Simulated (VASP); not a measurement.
# MnAu2: the relaxed cell at several levels, part 4 of 5

Wanted: equilibrium cells of MnAu2 at many levels, with their cost. The start is a computed cell from the Materials Project.

VASP 6.6.1, plane waves and PAW; the level of theory is named at each step.

Still holding for the runs below: The magnetic order is the lowest of the few collinear ones that converged above; longer or canted patterns were not tried.

So far. Step 6 (The orders side by side): The session goes on in the lowest magnetic state found: ferromagnetic. The next one lies 33.8 meV an atom higher. Step 7 (Relaxation with LDA): It ends with a largest force of 0.005 eV/Å and a pressure of -0.03 GPa. The conventional cell has a = 3.309 and c = 8.494 Å. The largest moment is 3.60 μB.

## 8. Relaxation with PBEsol

This step: PBEsol, spin-polarised from a ferromagnetic start; plane waves and PAW (Mn_pv, Au) (VASP 6.6.1).

PBEsol restores the gradient expansion of exchange and is tuned for the cells of solids.

INCAR

```
SYSTEM = MnAu2
PREC = Accurate
ENCUT = 520
EDIFF = 1E-06
NELM = 100
ISMEAR = -1
SIGMA = 0.05
LREAL = .FALSE.
ALGO = Normal
GGA = PS
NBANDS = 28
ISPIN = 2
MAGMOM = 3.75 0.05 0.05
LASPH = .TRUE.
LMAXMIX = 4
LORBIT = 11
LWAVE = .FALSE.
LCHARG = .FALSE.
KPAR = 8
IBRION = 2
NSW = 60
ISIF = 3
EDIFFG = -0.01
```

POSCAR

```
MnAu2
1.0
   -1.6941179184      1.6941179184      4.3776572986
    1.6941179184     -1.6941179184      4.3776572986
    1.6941179184      1.6941179184     -4.3776572986
Mn Au
1 2
Direct
    0.0000000000      0.0000000000      0.0000000000
    0.6603277800      0.6603277800      0.0000000000
    0.3396722200      0.3396722200      0.0000000000
```

KPOINTS

```
Automatic mesh
0
Gamma
9 9 9
0 0 0
```

PAW data sets: Mn_pv and Au (PBE family, release 64).

The run is started by

```sh
$ mpirun -np 8 vasp_std
```

Log:

```text
[banner, memory and clock lines left out]
running    8 mpi-ranks, on    1 nodes
 distrk:  each k-point on    1 cores,    8 groups
 distr:  one band on    1 cores,    1 groups

 POSCAR found type information on POSCAR MnAu
 POSCAR found :  2 types and       3 ions
 [... a notice as in an earlier step ...]

 [... a notice as in an earlier step ...]

 LDA part: xc-table for (Slater+PW92), standard interpolation
 POSCAR, INCAR and KPOINTS ok, starting setup
 FFT: planning ... GRIDC
 FFT: planning ... GRID_SOFT
 FFT: planning ... GRID
 WAVECAR not read
 entering main loop
       N       E                     dE             d eps       ncg     rms          rms(c)
DAV:   1     0.296444096722E+03    0.29644E+03   -0.18176E+04  8464   0.134E+03
DAV:   2    -0.764189039649E+01   -0.30409E+03   -0.28558E+03  8516   0.357E+02
DAV:   3    -0.192098953391E+02   -0.11568E+02   -0.11365E+02  9340   0.773E+01
DAV:   4    -0.193351815860E+02   -0.12529E+00   -0.12521E+00  9344   0.780E+00
DAV:   5    -0.193374241150E+02   -0.22425E-02   -0.22425E-02  9096   0.106E+00    0.149E+01
DAV:   6    -0.181804748132E+02    0.11569E+01   -0.69761E+00  8972   0.293E+01    0.116E+01
DAV:   7    -0.178341048161E+02    0.34637E+00   -0.19917E+00  9072   0.293E+01    0.822E+00
DAV:   8    -0.177098837309E+02    0.12422E+00   -0.29267E-01  9048   0.586E+00    0.390E+00
DAV:   9    -0.176964015218E+02    0.13482E-01   -0.45849E-02  9860   0.275E+00    0.172E+00
DAV:  10    -0.176967579220E+02   -0.35640E-03   -0.12709E-02  9040   0.104E+00    0.223E-01
DAV:  11    -0.176967342420E+02    0.23680E-04   -0.14975E-03  9108   0.489E-01    0.709E-02
DAV:  12    -0.176967591051E+02   -0.24863E-04   -0.16728E-04  9060   0.895E-02    0.361E-02
DAV:  13    -0.176967606763E+02   -0.15712E-05   -0.85564E-06  9352   0.191E-02    0.135E-02
DAV:  14    -0.176967602030E+02    0.47326E-06   -0.13158E-06  6288   0.870E-03
   1 F= -.17696760E+02 E0= -.17693678E+02  d E =-.176968E+02  mag=     4.0531
 curvature:   0.00 expect dE= 0.000E+00 dE for cont linesearch  0.000E+00
 trial: gam= 0.00000 g(F)=  0.727E-04 g(S)=  0.186E+00 ort = 0.000E+00 (trialstep = 0.100E+01)
 search vector abs. value=  0.186E+00
 bond charge predicted
       N       E                     dE             d eps       ncg     rms          rms(c)
DAV:   1    -0.226538483515E+02   -0.49571E+01   -0.65398E+01  9076   0.762E+01    0.189E+01
DAV:   2    -0.187685308240E+02    0.38853E+01   -0.14662E+01  8892   0.453E+01    0.149E+01
DAV:   3    -0.179936435443E+02    0.77489E+00   -0.42418E+00  9004   0.449E+01    0.862E+00
DAV:   4    -0.176800202158E+02    0.31362E+00   -0.99950E-01  9012   0.106E+01    0.254E+00
DAV:   5    -0.176804629438E+02   -0.44273E-03   -0.65199E-02  9316   0.229E+00    0.122E+00
DAV:   6    -0.176792433106E+02    0.12196E-02   -0.75764E-03  9216   0.643E-01    0.570E-01
DAV:   7    -0.176784294312E+02    0.81388E-03   -0.11777E-03  9512   0.314E-01    0.112E-01
DAV:   8    -0.176785650880E+02   -0.13566E-03   -0.40777E-04  9144   0.146E-01    0.428E-02
DAV:   9    -0.176785681588E+02   -0.30708E-05   -0.10233E-05  9260   0.310E-02    0.244E-02
DAV:  10    -0.176785680843E+02    0.74522E-07   -0.15585E-06  7580   0.978E-03
   2 F= -.17678568E+02 E0= -.17674059E+02  d E =0.181921E-01  mag=     3.8958
[...]
3 F= -.17741572E+02 E0= -.17737808E+02  d E =-.448114E-01  mag=     4.0031
[...]
4 F= -.17741579E+02 E0= -.17737791E+02  d E =-.448185E-01  mag=     4.0017
[...]
5 F= -.17741831E+02 E0= -.17738067E+02  d E =-.252492E-03  mag=     4.0015
 trial-energy change:   -0.000252  1 .order   -0.000253   -0.000441   -0.000065
 step:   1.0500(harm=  1.0500)  dis= 0.00335  next Energy=   -17.741837 (dE=-0.259E-03)
 bond charge predicted
       N       E                     dE             d eps       ncg     rms          rms(c)
DAV:   1    -0.177418401511E+02   -0.89004E-05   -0.33456E-03  8468   0.268E-01    0.194E-02
DAV:   2    -0.177418379535E+02    0.21976E-05   -0.39978E-05  9328   0.511E-02    0.127E-02
DAV:   3    -0.177418365076E+02    0.14458E-05   -0.30007E-06  7764   0.241E-02    0.105E-02
DAV:   4    -0.177418357050E+02    0.80260E-06   -0.13124E-06  5232   0.130E-02
   6 F= -.17741836E+02 E0= -.17738075E+02  d E =-.256990E-03  mag=     4.0015
 curvature:  -0.53 expect dE=-0.122E-04 dE for cont linesearch -0.941E-08
 trial: gam=-0.01368 g(F)=  0.437E-08 g(S)=  0.229E-04 ort =-0.297E-05 (trialstep = 0.926E+00)
 search vector abs. value=  0.230E-04
 reached required accuracy - stopping structural energy minimisation
```

Run time: 2.6 min. Hardware: 8 MPI ranks of Intel Xeon 6975P-C (Granite Rapids), shared host; peak memory 3.3 GiB.

From OUTCAR (step 8):

```text
   NELECT =      35.0000    total number of electrons

 E-fermi :   9.1527

 spin component 1
 k-point     1 :       0.0000    0.0000    0.0000
  band No.  band energies     occupation
    ...
     15       6.2140      1.00000
     16       6.6829      1.00000
     17       6.6829      1.00000
     18       7.1407      1.00000
     19       7.5253      1.00000
     20      11.4437      0.00000
     21      11.7284      0.00000
     22      18.5158      0.00000
     23      18.5158      0.00000
     24      18.8190      0.00000
    ...

 k-point     2 :       0.1111   -0.0000    0.0000
  band No.  band energies     occupation
    ...
     15       6.2445      1.00000
     16       6.6662      1.00000
     17       7.1114      1.00000
     18       7.1156      1.00000
     19       7.6729      1.00000
     20      10.9759      0.00000
     21      12.6747      0.00000
     22      16.0613      0.00000
     23      17.3496      0.00000
     24      18.0803      0.00000
    ...

  Total        0.0203327      0.0203327      0.0243744      0.0000000      0.0000000     -0.0000000
  in kB        0.6784043      0.6784043      0.8132591      0.0000000      0.0000000     -0.0000000
  external PRESSURE =       0.7233559 kB  Pullay stress =       0.0000000 kB

 POSITION                                       TOTAL-FORCE (eV/Angst)
 -----------------------------------------------------------------------------------
      1.66838      1.66838     -4.31286         0.000000      0.000000     -0.000000
      0.00000      0.00000      5.69975         0.000000      0.000000     -0.000213
      0.00000      0.00000      2.92597        -0.000000     -0.000000      0.000213
 -----------------------------------------------------------------------------------
    total drift:                               -0.000000     -0.000000     -0.000000

  FREE ENERGIE OF THE ION-ELECTRON SYSTEM (eV)
  ---------------------------------------------------
  free  energy   TOTEN  =       -17.7418357050 eV

  energy  without entropy=      -17.7343149079  energy(sigma->0) =      -17.73807531

 magnetization (x)
# of ion       s       p       d       tot
------------------------------------------
    1        0.025   0.017   3.761   3.802
    2       -0.033  -0.024   0.100   0.043
    3       -0.033  -0.024   0.100   0.043
--------------------------------------------------
tot         -0.042  -0.031   3.961   3.887

[... 8 parts as in an earlier step ...]

[... 15 further parts left out ...]
```

The PAW data sets were made with PBE, which is usual practice but a small mismatch for other functionals.

The steps of the relaxation:

| step | energy less that of the first step (eV) | largest force (eV/Å) | pressure (GPa) | volume (Å³) |
| --- | --- | --- | --- | --- |
| 1 | 0.0000 | 0.0275 | -6.25 | 50.26 |
| 2 | 0.0182 | 0.1164 | 8.79 | 45.65 |
| 3 | -0.0448 | 0.0647 | -0.07 | 48.07 |
| 4 | -0.0448 | 0.0656 | 0.09 | 48.03 |
| 5 | -0.0451 | 0.0101 | 0.03 | 48.02 |
| 6 | -0.0451 | 0.0002 | 0.07 | 48.02 |

| conventional cell, symmetrised | before | after | change |
| --- | --- | --- | --- |
| a (Å) | 3.388 | 3.337 | -1.5 % |
| b (Å) | 3.388 | 3.337 | -1.5 % |
| c (Å) | 8.755 | 8.626 | -1.5 % |
| volume (Å³/atom) | 16.75 | 16.01 | -4.5 % |

The relaxed structure:

```cif
data_structure
_symmetry_space_group_name_H-M 'P 1'
_symmetry_Int_Tables_number 1
_cell_length_a 4.9161
_cell_length_b 4.9161
_cell_length_c 4.9161
_cell_angle_alpha 140.323
_cell_angle_beta 140.323
_cell_angle_gamma 57.364
_cell_volume 48.02
loop_
_atom_site_label
_atom_site_type_symbol
_atom_site_fract_x
_atom_site_fract_y
_atom_site_fract_z
_atom_site_occupancy
Mn1 Mn 0.00000 0.00000 0.00000 1
Au2 Au 0.66079 0.66079 0.00000 1
Au3 Au 0.33921 0.33921 0.00000 1
```

Numbers from this step:

| Property | Result |
| --- | --- |
| free energy (TOTEN) | -17.74 eV |
| energy at zero smearing | -17.74 eV |
| Fermi energy | 9.153 eV |
| pressure | 0.07234 GPa |
| moment of the cell, from the last line of the log | 4.002 μB |
| SCF cycles over all ionic steps | 49 |

Spin moment in the PAW sphere by atom:

| atom | spin moment in the PAW sphere (μB) |
| --- | --- |
| Mn1 | 3.80 |
| Au2 | 0.04 |
| Au3 | 0.04 |

It ends at 16.01 Å³/atom, -4.5 % from the start, with 0.07 GPa left. The conventional cell has a = 3.337 and c = 8.626 Å. The largest moment is 3.80 μB.

## 9. Relaxation with r2SCAN

This step: r2SCAN, spin-polarised from a ferromagnetic start; plane waves and PAW (Mn_pv, Au) (VASP 6.6.1).

r2SCAN adds the kinetic-energy density, costs more than a GGA and is run with LASPH.

INCAR: that of step 8 with these lines changed.

```diff
@@ -9,3 +9,4 @@
 ALGO = Normal
-GGA = PS
+METAGGA = R2SCAN
+LASPH = .TRUE.
 NBANDS = 28
@@ -13,3 +14,2 @@
 MAGMOM = 3.75 0.05 0.05
-LASPH = .TRUE.
 LMAXMIX = 4
```

POSCAR is that of step 8.

KPOINTS is that of step 8.

The run is started by

```sh
$ mpirun -np 8 vasp_std
```

Log:

```text
[banner, memory and clock lines left out]
running    8 mpi-ranks, on    1 nodes
[...]
[... a notice as in an earlier step ...]

 [... a notice as in an earlier step ...]

 LDA part: xc-table for (None), standard interpolation
 POSCAR, INCAR and KPOINTS ok, starting setup
[...]
entering main loop
       N       E                     dE             d eps       ncg     rms          rms(c)
DAV:   1     0.199206859815E+03    0.19921E+03   -0.18634E+04  8464   0.137E+03
DAV:   2    -0.115552405346E+03   -0.31476E+03   -0.29563E+03  8516   0.369E+02
DAV:   3    -0.127709771917E+03   -0.12157E+02   -0.11957E+02  9332   0.807E+01
DAV:   4    -0.127851112446E+03   -0.14134E+00   -0.14125E+00  9364   0.836E+00
[...]
DAV:  15    -0.116936939634E+03    0.37143E-05   -0.14379E-06  6760   0.112E-02    0.433E-03
DAV:  16    -0.116936937660E+03    0.19748E-05   -0.51136E-07  4940   0.539E-03    0.143E-03
DAV:  17    -0.116936937175E+03    0.48479E-06   -0.99599E-08  4500   0.252E-03
   1 F= -.11693694E+03 E0= -.11693370E+03  d E =-.116937E+03  mag=     4.1623
[... from here on, the cycles between the ionic steps are left out ...]
   2 F= -.11693712E+03 E0= -.11693394E+03  d E =-.180078E-03  mag=     4.1599
   3 F= -.11693712E+03 E0= -.11693393E+03  d E =-.180607E-03  mag=     4.1602
   4 F= -.11693711E+03 E0= -.11693392E+03  d E =-.176144E-03  mag=     4.1604
   5 F= -.11693720E+03 E0= -.11693400E+03  d E =-.844439E-04  mag=     4.1617
   6 F= -.11693722E+03 E0= -.11693400E+03  d E =-.102185E-03  mag=     4.1633
[...]
reached required accuracy - stopping structural energy minimisation
```

It took 8.1 min on 8 MPI ranks; peak memory 3.4 GiB.

From OUTCAR (step 9):

```text
  Total       -0.0025610     -0.0025610      0.0017137      0.0000000      0.0000000      0.0000000
  in kB       -0.0817147     -0.0817147      0.0546818      0.0000000      0.0000000      0.0000000
  external PRESSURE =      -0.0362492 kB  Pullay stress =       0.0000000 kB

 POSITION                                       TOTAL-FORCE (eV/Angst)
 -----------------------------------------------------------------------------------
      0.00000      0.00000      0.00000        -0.000000     -0.000000      0.000000
      0.00000      0.00000      5.76121        -0.000000     -0.000000      0.001731
      0.00000      0.00000      2.95905         0.000000      0.000000     -0.001731
 -----------------------------------------------------------------------------------
    total drift:                               -0.000000     -0.000000      0.000000

  FREE ENERGIE OF THE ION-ELECTRON SYSTEM (eV)
  ---------------------------------------------------
  free  energy   TOTEN  =      -116.9372155041 eV

  energy  without entropy=     -116.9307899404  energy(sigma->0) =     -116.93400272

 magnetization (x)
# of ion       s       p       d       tot
------------------------------------------
    1        0.031   0.019   4.055   4.105
    2       -0.043  -0.039   0.083   0.001
    3       -0.043  -0.039   0.083   0.001
--------------------------------------------------
tot         -0.055  -0.059   4.221   4.107

[... 2 parts as in an earlier step ...]

[... 2 further parts left out ...]
[key lines of the parts left out:]
E-fermi :   8.6661
```

SCAN-type functionals tend to overstate the moments of itinerant magnets.

Step by step:

| step | energy less that of the first step (eV) | largest force (eV/Å) | pressure (GPa) | volume (Å³) |
| --- | --- | --- | --- | --- |
| 1 | 0.0000 | 0.0153 | -0.18 | 50.26 |
| 2 | -0.0002 | 0.0163 | 0.22 | 50.12 |
| 3 | -0.0002 | 0.0162 | 0.16 | 50.13 |
| 4 | -0.0002 | 0.0162 | 0.12 | 50.15 |
| 5 | -0.0003 | 0.0099 | 0.06 | 50.18 |
| 6 | -0.0003 | 0.0017 | 0.00 | 50.21 |

| conventional cell, symmetrised | before | after | change |
| --- | --- | --- | --- |
| a (Å) | 3.388 | 3.394 | +0.2 % |
| b (Å) | 3.388 | 3.394 | +0.2 % |
| c (Å) | 8.755 | 8.720 | -0.4 % |
| volume (Å³/atom) | 16.75 | 16.74 | -0.1 % |

Final coordinates:

```xyz
3
Lattice="-1.6968 1.6968 4.3601 1.6968 -1.6968 4.3601 1.6968 1.6968 -4.3601" Properties=species:S:1:pos:R:3 pbc="T T T"
Mn    0.0000    0.0000    0.0000
Au    0.0000    0.0000    5.7612
Au    0.0000    0.0000    2.9591
```

It ends at 16.74 Å³/atom, -0.1 % from the start, with 0.00 GPa left. The conventional cell has a = 3.394 and c = 8.720 Å. The largest moment is 4.11 μB.

## 10. Relaxation with r2SCAN + rVV10

This step: r2SCAN with rVV10, spin-polarised from a ferromagnetic start; plane waves and PAW (Mn_pv, Au) (VASP 6.6.1).

LUSE_VDW switches on a nonlocal correlation term for dispersion.

INCAR: that of step 9 with these lines changed.

```diff
@@ -10,2 +10,6 @@
 METAGGA = R2SCAN
+LUSE_VDW = .TRUE.
+IVDW_NL = 2
+BPARAM = 11.95
+CPARAM = 0.0093
 LASPH = .TRUE.
```

POSCAR is that of step 9.

KPOINTS is that of step 9.

The run is started by

```sh
$ mpirun -np 8 vasp_std
```

Log:

```text
[banner, memory and clock lines left out]
running    8 mpi-ranks, on    1 nodes
[...]
[... a notice as in an earlier step ...]

|                                                                             |
|               ----> ADVICE to this user running VASP <----                  |
|                                                                             |
|     You have switched on vdW-DFT.                                           |
|     This routine was written and supplied by Jiri Klimes. We recommend      |
|     that you carefully read and cite the following publications:            |
|       J. Klimes, D.R. Bowler, A. Michelides                                 |
|          J. Phys.: Cond Matt. 22 022201 (2010)                              |
|       J. Klimes, D.R. Bowler, A. Michelides                                 |
|          Phys. Rev. B. 83, 195131 (2011)                                    |
|     and references therein.                                                 |
[...]
Total rVV10 correction in eV:      0.7644730    39.1492050
Total rVV10 correction in eV:      0.7644730    39.1492050
Total rVV10 correction in eV:      0.7644726    39.1492050
Total rVV10 correction in eV:      0.7644726    39.1492050
Total rVV10 correction in eV:      0.7644726    39.1492050
Total rVV10 correction in eV:      0.7644726    39.1492050
Total rVV10 correction in eV:      0.7644726    39.1492050
Total rVV10 correction in eV:      0.7644726    39.1492050
Total rVV10 correction in eV:      0.7644726    39.1492050
Total rVV10 correction in eV:      0.7644726    39.1492050
   1 F= -.11617189E+03 E0= -.11616870E+03  d E =-.116172E+03  mag=     4.1613
[... from here on, the cycles between the ionic steps are left out ...]
   2 F= -.11617161E+03 E0= -.11616887E+03  d E =0.282326E-03  mag=     4.1319
   3 F= -.11617633E+03 E0= -.11617339E+03  d E =-.444010E-02  mag=     4.1458
   4 F= -.11617633E+03 E0= -.11617337E+03  d E =-.443520E-02  mag=     4.1466
   5 F= -.11617632E+03 E0= -.11617336E+03  d E =-.442668E-02  mag=     4.1469
   6 F= -.11617636E+03 E0= -.11617339E+03  d E =-.386999E-04  mag=     4.1467
 trial-energy change:   -0.000039  1 .order   -0.000044   -0.000070   -0.000017
 step:   1.1778(harm=  1.1778)  dis= 0.00157  next Energy=  -116.176367 (dE=-0.463E-04)
 reached required accuracy - stopping structural energy minimisation
```

Wall time 12 min (8 MPI ranks); peak memory 5.2 GiB.

Parts of OUTCAR (step 10):

```text
  Total       -0.0036560     -0.0036560     -0.0113455      0.0000000     -0.0000000      0.0000000
  in kB       -0.1181286     -0.1181286     -0.3665853      0.0000000     -0.0000000      0.0000000
  external PRESSURE =      -0.2009475 kB  Pullay stress =       0.0000000 kB

 POSITION                                       TOTAL-FORCE (eV/Angst)
 -----------------------------------------------------------------------------------
      1.68680      1.68680      4.35685         0.000000      0.000000      0.000000
      0.00000      0.00000      5.75554        -0.000000     -0.000000      0.007501
      1.68680      1.68680     -1.39869         0.000000      0.000000     -0.007501
 -----------------------------------------------------------------------------------
    total drift:                               -0.000000     -0.000000      0.000000

  FREE ENERGIE OF THE ION-ELECTRON SYSTEM (eV)
  ---------------------------------------------------
  free  energy   TOTEN  =      -116.1763594436 eV

  energy  without entropy=     -116.1704282332  energy(sigma->0) =     -116.17339384

 magnetization (x)
# of ion       s       p       d       tot
------------------------------------------
    1        0.031   0.019   4.037   4.087
    2       -0.043  -0.040   0.085   0.002
    3       -0.043  -0.040   0.085   0.002
--------------------------------------------------
tot         -0.055  -0.061   4.208   4.092

[... 2 parts as in an earlier step ...]

[... 2 further parts left out ...]
[key lines of the parts left out:]
E-fermi :   8.8173
```

Relaxation path:

| step | energy less that of the first step (eV) | largest force (eV/Å) | pressure (GPa) | volume (Å³) |
| --- | --- | --- | --- | --- |
| 1 | 0.0000 | 0.0203 | -1.88 | 50.26 |
| 2 | 0.0003 | 0.0360 | 2.26 | 48.84 |
| 3 | -0.0044 | 0.0286 | 0.12 | 49.54 |
| 4 | -0.0044 | 0.0280 | 0.01 | 49.58 |
| 5 | -0.0044 | 0.0279 | -0.03 | 49.59 |
| 6 | -0.0045 | 0.0075 | -0.02 | 49.59 |

| conventional cell, symmetrised | before | after | change |
| --- | --- | --- | --- |
| a (Å) | 3.388 | 3.374 | -0.4 % |
| b (Å) | 3.388 | 3.374 | -0.4 % |
| c (Å) | 8.755 | 8.714 | -0.5 % |
| volume (Å³/atom) | 16.75 | 16.53 | -1.3 % |

Final coordinates:

```
Mn Au
1.0
    -1.68680    1.68680    4.35685
     1.68680   -1.68680    4.35685
     1.68680    1.68680   -4.35685
Mn Au
1 2
Cartesian
  0.0000 0.0000 0.0000
  0.0000 0.0000 5.7555
  0.0000 0.0000 2.9582
```

It ends at 16.53 Å³/atom, -1.3 % from the start, with -0.02 GPa left. The conventional cell has a = 3.374 and c = 8.714 Å. The largest moment is 4.09 μB. Against plain r2SCAN, the dispersion term moves a by -0.6 % and c by -0.1 %.

(Continued in part 5 of 5.)

[Lines on the potential files, build, host, timing and source positions are cut from VASP's logs without a mark.]

[Logs are printed without paths, hosts, clocks, repeated set-up lines and the standing remarks that a program may print on its own settings, such as how far it seeks lower states.]

[Hosts, paths, dates, database ids (printed as entryN), source tags and the programs' standing remarks are cut or masked in the printed files.]

[A measured line is paired with the nearest computed mode of its activity, which favours agreement.]

[In band tables of VASP the shares of atoms and orbitals are scaled to a sum of 1 inside the atoms' spheres.]
